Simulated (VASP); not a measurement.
# Shielding tensors and field gradients of MgO

What are the shielding tensors of MgO? The cell is of the wurtzite type, one of the forms listed for this formula. The start is a computed cell from the Materials Project.

Main program and level: VASP 6.6.1; LDA; plane waves and PAW (Mg, O), in the first sound run; inputs show where later runs differ.

Report form: the programs' logs are mostly left out.

## Step 1: The starting structure

It takes space group P6_3mc (No. 186, hexagonal). Conventional cell: a = 3.308 Å, b = 3.308 Å, c = 4.983 Å, α = 90.00°, β = 90.00°, γ = 120.00°. Nearest to Mg lie 4 O at 1.97 to 1.99 Å. O has 4 Mg at 1.97 to 1.99 Å nearest. Farther neighbours and most contacts between anions are not listed.

## Step 2: Ground state

Linear response needs an insulator, so the gap is checked first.

File INCAR:

```
SYSTEM = MgO
PREC = Accurate
ENCUT = 520
EDIFF = 1E-07
NELM = 100
ISMEAR = 0
SIGMA = 0.01
LREAL = .FALSE.
ALGO = Normal
GGA = CA
NBANDS = 14
LORBIT = 11
LWAVE = .FALSE.
LCHARG = .FALSE.
KPAR = 4
```

File POSCAR:

```
MgO
1.0
    3.3077869865      0.0000000000      0.0000000000
   -1.6538934933      2.8646275606      0.0000000000
    0.0000000000      0.0000000000      4.9828816700
Mg O
2 2
Direct
    0.6666666667      0.3333333333      0.5021597400
    0.3333333333      0.6666666667      0.0021597400
    0.6666666667      0.3333333333      0.9024402600
    0.3333333333      0.6666666667      0.4024402600
```

File KPOINTS:

```
Automatic mesh
0
Gamma
7 7 4
0 0 0
```

Potentials, in the order of the species: Mg and O (PBE family, release 64).

Launch:

```sh
> mpirun -np 4 vasp_std
```

Wall time 6.6 s (4 MPI ranks of AMD EPYC 7R43, shared host); peak memory 0.48 GiB; 24 s of CPU time.

The gap is read on the k-mesh alone, so it is an upper bound where the band edges lie off the mesh. The PAW data sets were made with PBE, though LDA sets exist; this is a small mismatch.

A gap read on the k-mesh alone can miss the band edges.

Numbers from this step:

* free energy (TOTEN): -26.04 eV
* Fermi energy: 0.8499 eV
* pressure: -3.887 GPa
* gap on the k-mesh: 3.365 eV
* least direct gap on the k-mesh: 3.365 eV

The cell has a gap of 3.37 eV on this mesh and a pressure of -3.9 GPa, which holds the misfit of the given cell and coordinates with this functional, and any error of cutoff, mesh and data sets.

## Step 3: Shielding tensors

This step: chemical shifts by linear response (GIPAW), LDA; plane waves and PAW (Mg, O) (VASP 6.6.1).

LCHIMAG computes the induced currents by linear response. It needs tightly converged orbitals and a cutoff well above the default; LEFG adds the field gradients at no cost.

File INCAR:

```
SYSTEM = MgO
PREC = Accurate
ENCUT = 560
EDIFF = 1E-09
NELM = 100
ISMEAR = 0
SIGMA = 0.01
LREAL = .FALSE.
ALGO = Normal
GGA = CA
NBANDS = 14
LWAVE = .FALSE.
LCHARG = .FALSE.
KPAR = 4
LCHIMAG = .TRUE.
LEFG = .TRUE.
DQ = 0.001
ICHIBARE = 1
LNMR_SYM_RED = .TRUE.
```

POSCAR is that of step 2.

File KPOINTS:

```
Automatic mesh
0
Gamma
8 8 5
0 0 0
```

Potentials, in the order of the species: Mg and O (LDA family, release 64).

Launch:

```sh
> mpirun -np 4 vasp_std
```

It took 7.1 min on 4 MPI ranks; peak memory 1.4 GiB.

Numbers from this step:

```
free energy (TOTEN)            : -26.23 eV
Fermi energy                   : 0.891 eV
pressure                       : -5.470 GPa
gap on the k-mesh              : 3.358 eV
least direct gap on the k-mesh : 3.358 eV
```

Valence and core; the G = 0 term is that of a spherical sample. NMR shielding, by row:

```tsv
atom	isotropic shielding (ppm)	span (ppm)	skew	isotropic shielding without the G = 0 term (ppm)
Mg1	511	21.94	-0.9995	501.3
Mg2	511	21.94	-0.9995	501.3
O3	194.2	1.497	0.994	184.4
O4	194.2	1.497	0.994	184.4
```

Electric field gradients, by row:

```tsv
atom	Vxx (V/Å²)	Vyy (V/Å²)	Vzz (V/Å²)	asymmetry
Mg1	-3.347	-3.347	6.695	0
Mg2	-3.347	-3.347	6.695	0
O3	1.163	1.16	-2.322	0.001
O4	1.163	1.16	-2.322	0.001
```

## Step 4: What came out

```
Mg, isotropic shielding : 511 ppm
O, isotropic shielding  : 194.2 ppm
```

In words: At LDA the isotropic shieldings are Mg 511 ppm; O 194.2 ppm. The widest tensor is that of Mg1, with a span (largest less smallest principal value) of 21.9 ppm. The largest field gradient is Vzz = 6.70 V/Å² at Mg1. Shifts were not obtained, since a shift is the shielding of a reference compound, computed alike, less these values. The G = 0 term is the part set by the sample's shape, taken here for a sphere. No finer mesh was run. The cell is of the wurtzite type, one of the forms listed for this formula. The given cell is kept, although it stands at -5.5 GPa at LDA and ENCUT = 560 eV, which holds the mismatch of the given cell with this functional and any basis-set error.

[Lines on the potential files, build, host, timing and source positions are cut from VASP's logs without a mark.]

[Logs are printed without paths, hosts, clocks, repeated set-up lines and the standing remarks that a program may print on its own settings, such as how far it seeks lower states.]

[Hosts, paths, dates, database ids (printed as entryN), source tags and the programs' standing remarks are cut or masked in the printed files.]
